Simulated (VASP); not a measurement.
# CaSiAu (P-6m2) in VASP: further runs

The runs below take CaSiAu through single point, with PBEsol, BLYP, LDA.

Program: VASP 6.6.1. These are calculated values, not measurements. Logs are shortened: lines on timing, memory, paths and dates and some standing lists are left out, and cuts for length are marked.

## (1) The cell of the first run

Symmetry: P-6m2, No. 187, hexagonal system. The conventional cell has a = 4.328 Å, b = 4.328 Å, c = 3.942 Å, α = 90.00°, β = 90.00°, γ = 120.00°. Within 4.4 Å of Ca (site symmetry -6m2) lie 6 Au at 3.18 Å and 6 Si at 3.18 Å and 8 Ca at 3.94 to 4.33 Å. Within 3.3 Å of Si (site symmetry -6m2) lie 3 Au at 2.50 Å and 6 Ca at 3.18 Å. Au (site symmetry -6m2) has 3 Si at 2.50 Å and 6 Ca at 3.18 Å within 3.3 Å.

## (2) Single point, PBEsol

Contents of INCAR:

```
SYSTEM = CaSiAu
  ALGO = Normal
  EDIFF = 1E-6
  ENCUT = 500
  GGA = PS
  GGA_COMPAT = .False.
  ISIF = 2
  ISMEAR = 0
  LASPH = .True.
  LCHARG = .False.
  LREAL = .False.
  LWAVE = .False.
  NBANDS = 20
  NELM = 120
  PREC = Accurate
  SIGMA = 0.1
```

Contents of KPOINTS:

```
k-points
0
Gamma
  9 9 9
  0 0 0
```

Contents of POSCAR:

```
CaSiAu
1.0
    4.3275940000      0.0000000000      0.0000000000
   -2.1637970000      3.7478060000      0.0000000000
    0.0000000000      0.0000000000      3.9424950000
Ca Si Au
1 1 1
Direct
    0.3333333333      0.6666666667      0.0000000000
    0.0000000000      0.0000000000      0.5000000000
    0.6666666667      0.3333333333      0.5000000000
```

Potentials or basis: VASP PAW PBE potentials, release 64 (Ca_sv, Si, Au).

On the command line:

```bash
cat potpaw_PBE.64/Ca_sv/POTCAR potpaw_PBE.64/Si/POTCAR potpaw_PBE.64/Au/POTCAR > POTCAR
mpirun -np 1 vasp_std > vasp.out
```

OUTCAR:

```text
SYSTEM = CaSiAu
   EDIFF = 1E-6
   ENCUT = 500
   GGA = PS
   ISIF = 2
   ISMEAR = 0
   LASPH = .True.
   LREAL = .False.
   NELM = 120
   PREC = Accurate

 ion  position               nearest neighbor table
   1  0.333  0.667  0.000-   3 3.18   3 3.18   3 3.18   3 3.18   3 3.18   3 3.18
   2  0.000  0.000  0.500-   3 2.50   3 2.50   3 2.50
   3  0.667  0.333  0.500-   2 2.50   2 2.50   2 2.50   1 3.18   1 3.18   1 3.18   1 3.18   1 3.18
                             1 3.18

  LATTYP: Found a hexagonal cell.
 ALAT       =     4.3275940000
 C/A-ratio  =     0.9110131403

  Lattice vectors:

 A1 = (   4.3275940000,   0.0000000000,   0.0000000000)
 A2 = (  -2.1637970000,   3.7478060000,   0.0000000000)
 A3 = (   0.0000000000,   0.0000000000,   3.9424950000)

Analysis of symmetry for initial positions (statically):
=====================================================================
 Subroutine PRICEL returns:
 Original cell was already a primitive cell.

 Routine SETGRP: Setting up the symmetry group for a
 hexagonal supercell.

 Subroutine GETGRP returns: Found 12 space group operations
 (whereof 12 operations were pure point group operations)
 out of a pool of 24 trial point group operations.

The static configuration has the point symmetry D_3h.

Analysis of symmetry for dynamics (positions and initial velocities):
=====================================================================
 Subroutine PRICEL returns:
 Original cell was already a primitive cell.

 Routine SETGRP: Setting up the symmetry group for a
 hexagonal supercell.

 Subroutine GETGRP returns: Found 12 space group operations
 (whereof 12 operations were pure point group operations)
 out of a pool of 24 trial point group operations.

The dynamic configuration has the point symmetry D_3h.

 Subroutine INISYM returns: Found 12 space group operations
 (whereof 12 operations are pure point group operations),
 and found     1 'primitive' translations

----------------------------------------------------------------------------------------

                                     Primitive cell

  volume of cell :      63.9433

  direct lattice vectors                    reciprocal lattice vectors
     4.327594000  0.000000000  0.000000000     0.231075281  0.133411388  0.000000000
    -2.163797000  3.747806000  0.000000000     0.000000000  0.266822776  0.000000000
     0.000000000  0.000000000  3.942495000     0.000000000  0.000000000  0.253646485

  length of vectors
     4.327594000  4.327593704  3.942495000     0.266822758  0.266822776  0.253646485

  position of ions in fractional coordinates (direct lattice)
     0.333333333  0.666666667  0.000000000
     0.000000000  0.000000000  0.500000000
     0.666666667  0.333333333  0.500000000

  ion indices of the primitive-cell ions
   primitive index   ion index
                 1           1
                 2           2
                 3           3

----------------------------------------------------------------------------------------

 KPOINTS: k-points

Automatic generation of k-mesh.
 Grid dimensions read from file:
 generate k-points for:    9    9    9

 Generating k-lattice:

  Cartesian coordinates                     Fractional coordinates (reciprocal lattice)
     0.025675031  0.014823488  0.000000000     0.111111111  0.000000000  0.000000000
     0.000000000  0.029646975  0.000000000     0.000000000  0.111111111  0.000000000
     0.000000000  0.000000000  0.028182943     0.000000000  0.000000000  0.111111111

  Length of vectors
     0.029646973  0.029646975  0.028182943

  Shift w.r.t. Gamma in fractional coordinates (k-lattice)
     0.000000000  0.000000000  0.000000000

 Subroutine IBZKPT returns following result:
 ===========================================

 Found     60 irreducible k-points:

 Following reciprocal coordinates:
            Coordinates               Weight
  0.000000  0.000000  0.000000      1.000000
  0.111111  0.000000  0.000000      6.000000
  0.222222  0.000000  0.000000      6.000000
  0.333333 -0.000000  0.000000      6.000000
  0.444444  0.000000  0.000000      6.000000
  0.111111  0.111111  0.000000      6.000000
[... 16 lines left out ...]
  0.333333  0.222222  0.111111     24.000000
  0.333333  0.333333  0.111111      4.000000
 [... further k-points ...]
   k-points           NKPTS =     60   k-points in BZ     NKDIM =     60   number of bands    NBANDS=     20
   number of dos      NEDOS =    301   number of ions     NIONS =      3
   total plane-waves  NPLWV =  30720
   dimension x,y,z NGX =    32 NGY =   32 NGZ =   30
   dimension x,y,z NGXF=    64 NGYF=   64 NGZF=   60
   ions per type =               1   1   1
   NGX,Y,Z   is equivalent  to a cutoff of  12.29, 12.29, 12.65 a.u.
   NGXF,Y,Z  is equivalent  to a cutoff of  24.59, 24.59, 25.30 a.u.
 SYSTEM =  CaSiAu
   PREC   = accura    normal or accurate (medium, high low for compatibility)
   ISTART =      0    job   : 0-new  1-cont  2-samecut
   ICHARG =      2    charge: 1-file 2-atom 10-const
   ISPIN  =      1    spin polarized calculation?
   LNONCOLLINEAR =      F non collinear calculations
   LSORBIT =      F    spin-orbit coupling
   LASPH  =      T    aspherical Exc in radial PAW
   ENCUT  =  500.0 eV  36.75 Ry    6.06 a.u.   7.89  7.89  7.19*2*pi/ulx,y,z
   NELM   =    120;   NELMIN=  2; NELMDL= -5     # of ELM steps
   EDIFF  = 0.1E-05   stopping-criterion for ELM
   LREAL  =      F    real-space projection
   EDIFFG = 0.1E-04   stopping-criterion for IOM
   NSW    =      0    number of steps for IOM
   IBRION =     -1    ionic relax: 0-MD 1-quasi-New 2-CG
   NFREE  =      0    steps in history (QN), initial steepest desc. (CG)
   ISIF   =      2    stress and relaxation
   ISYM   =      2    0-nonsym 1-usesym 2-fastsym
   POTIM  = 0.5000    time-step for ionic-motion
   TEBEG  =    0.0;   TEEND  =   0.0 temperature during run
   PSTRESS=    0.0 pullay stress
   NELECT =      25.0000    total number of electrons
   NUPDOWN=      -1.0000    fix difference up-down
   EMIN   =  10.00;   EMAX   =-10.00  energy-range for DOS
   EFERMI =   0.00;   METHOD = LEGACY
   ISMEAR =     0;   SIGMA  =   0.10  broadening in eV -4-tet -1-fermi 0-gaus
   EFERMI_NEDOS =   21; number of points for ismear=-14 and -15
   IALGO  =     38    algorithm
   IMIX   =      4    mixing-type and parameters
     AMIX     =   0.40;   BMIX     =  1.00
     AMIX_MAG =   1.60;   BMIX_MAG =  1.00
  volume/ion in A,a.u.               =      21.31       143.84
  Fermi-wavevector in a.u.,A,eV,Ry     =   1.197080  2.262154 19.497162  1.433001
  Thomas-Fermi vector in A             =   2.333004
   LORBIT       =      0    0 simple, 1 ext, 2 COOP (PROOUT), +10 PAW based schemes
   GGA     = PS    functional components
   LHFCALC =     F    Hartree Fock is set to
   AEXX    =    0.0000 exact exchange contribution
   IVDW    =     0    specifies the selected vdW correction
   LEPSILON=     F    determine dielectric tensor
   LRPA    =     F    only Hartree local field effects (RPA)
 non-spin polarized calculation
 Gauss-broadening in eV      SIGMA  =   0.10
  energy-cutoff  :      500.00
  volume of cell :       63.94
 maximum number of plane-waves:      1638
 NGX is ok and might be reduce to    32
   NGX = 15   NGY = 15   NGZ = 15

 number of electron      25.0000002 magnetization

 Free energy of the ion-electron system (eV)
  ---------------------------------------------------
  ext. energy  EPLUGINS =         0.00000000
  ---------------------------------------------------
  free energy    TOTEN  =       -13.85420878 eV

  energy without entropy =      -13.84483457  energy(sigma->0) =      -13.84952168

 E-fermi :   5.8906     XC(G=0): -10.4128

 val. band max:        5.8857603205   @ k =   0.4444   0.1111   0.4444
 cond. band min:       5.9133356628   @ k =   0.2222   0.0000   0.2222
 fundamental gap:      0.0275753423
 Fermi energy:         5.8905701260

 k-point     1 :       0.0000    0.0000    0.0000
  band No.  band energies     occupation
      1     -34.6701      2.00000
      2     -15.7775      2.00000
      3     -15.7775      2.00000
      4     -15.7535      2.00000
      5      -3.9429      2.00000
      6      -0.0156      2.00000
[... 12 lines left out ...]
     19      10.6812      0.00000
     20      11.6175      0.00000

 k-point     2 :       0.1111    0.0000    0.0000
  band No.  band energies     occupation
      1     -34.6698      2.00000
      2     -15.7842      2.00000
      3     -15.7788      2.00000
      4     -15.7530      2.00000
      5      -3.8123      2.00000
      6      -0.0645      2.00000
[... 12 lines left out ...]
     19      10.2841      0.00000
     20      11.7569      0.00000

 k-point     3 :       0.2222    0.0000    0.0000
  band No.  band energies     occupation
      1     -34.6689      2.00000
      2     -15.8011      2.00000
      3     -15.7821      2.00000
      4     -15.7519      2.00000
      5      -3.4479      2.00000
      6      -0.1629      2.00000
[... 12 lines left out ...]
     19      10.6127      0.00000
     20      12.1230      0.00000

 k-point     4 :       0.3333   -0.0000    0.0000
  band No.  band energies     occupation
      1     -34.6679      2.00000
      2     -15.8201      2.00000
      3     -15.7859      2.00000
      4     -15.7506      2.00000
      5      -2.9532      2.00000
      6      -0.1809      2.00000
[... 429 lines left out ...]
 k-point    23 :       0.3333    0.2222    0.1111
  band No.  band energies     occupation
      1     -34.6664      2.00000
      2     -15.8227      2.00000
      3     -15.8012      2.00000
      4     -15.7595      2.00000
      5      -2.3816      2.00000
      6       0.0680      2.00000
[... 12 lines left out ...]
     19      12.4638      0.00000
     20      12.5943      0.00000

 k-point    24 :       0.3333    0.3333    0.1111
  band No.  band energies     occupation
      1     -34.6662      2.00000
      2     -15.8140      2.00000
      3     -15.8138      2.00000
      4     -15.7592      2.00000
      5      -2.2827      2.00000
      6       0.2451      2.00000
[... 12 lines left out ...]
     19      12.8259      0.00000
     20      13.0853      0.00000

 [... further k-points ...]

------------------------ aborting loop because EDIFF is reached ----------------------------------------

  FORCE on cell =-STRESS in cart. coord.  units (eV):
  Direction    XX          YY          ZZ          XY          YZ          ZX
  --------------------------------------------------------------------------------------
  -------------------------------------------------------------------------------------
  Total       -0.9274346     -0.9274344     -0.4939786      0.0000000      0.0000000      0.0000000
  in kB      -23.2380190    -23.2380148    -12.3772446      0.0000000      0.0000000      0.0000000
  external PRESSURE =     -19.6177595 kB  Pullay stress =       0.0000000 kB

 VOLUME and BASIS-vectors are now :
 -----------------------------------------------------------------------------
  energy-cutoff  :      500.00
  volume of cell :       63.94
      direct lattice vectors                 reciprocal lattice vectors
     4.327594000  0.000000000  0.000000000     0.231075281  0.133411388  0.000000000
    -2.163797000  3.747806000  0.000000000     0.000000000  0.266822776  0.000000000
     0.000000000  0.000000000  3.942495000     0.000000000  0.000000000  0.253646485

 POSITION                                       TOTAL-FORCE (eV/Angst)
 -----------------------------------------------------------------------------------
     -0.00000      2.49854      0.00000        -0.000000      0.000000      0.000000
      0.00000      0.00000      1.97125        -0.000000      0.000000      0.000000
      2.16380      1.24927      1.97125         0.000000     -0.000000      0.000000
 -----------------------------------------------------------------------------------
    total drift:                                0.000000     -0.000003     -0.000000

  FREE ENERGIE OF THE ION-ELECTRON SYSTEM (eV)
  ---------------------------------------------------
  free  energy   TOTEN  =       -13.8542087845 eV

  energy  without entropy=      -13.8448345666  energy(sigma->0) =      -13.84952168
```

Wall time 48 s (1 thread of Intel Xeon (Emerald Rapids), shared host); peak memory 0.24 GiB.

What came out:

```
Free energy            : -13.8542 eV
Pressure               : -2.0 GPa
Band gap on the k mesh : zero (an odd number of electrons rules out a gap without spin polarisation)
```

Stress tensor (GPa, compression positive):
```
-2.32  0.00  0.00
 0.00 -2.32  0.00
 0.00  0.00 -1.24
```

Levels at points of the mesh, in eV from the Fermi level:
```tsv
k point	band 10	band 11	band 12	band 13	band 14	band 15
(0.00, 0.00, 0.00)	-4.67	0.30	0.51	0.51	0.87	2.68
```

Caveat: the PAW data sets were made with another functional, which shifts forces and pressure a little; spin-orbit coupling is left out, which moves the levels of the heavy elements.

(Part 1 of 2 ends here.)

The gap in the log of VASP goes by the Fermi energy; the results here count the filled bands.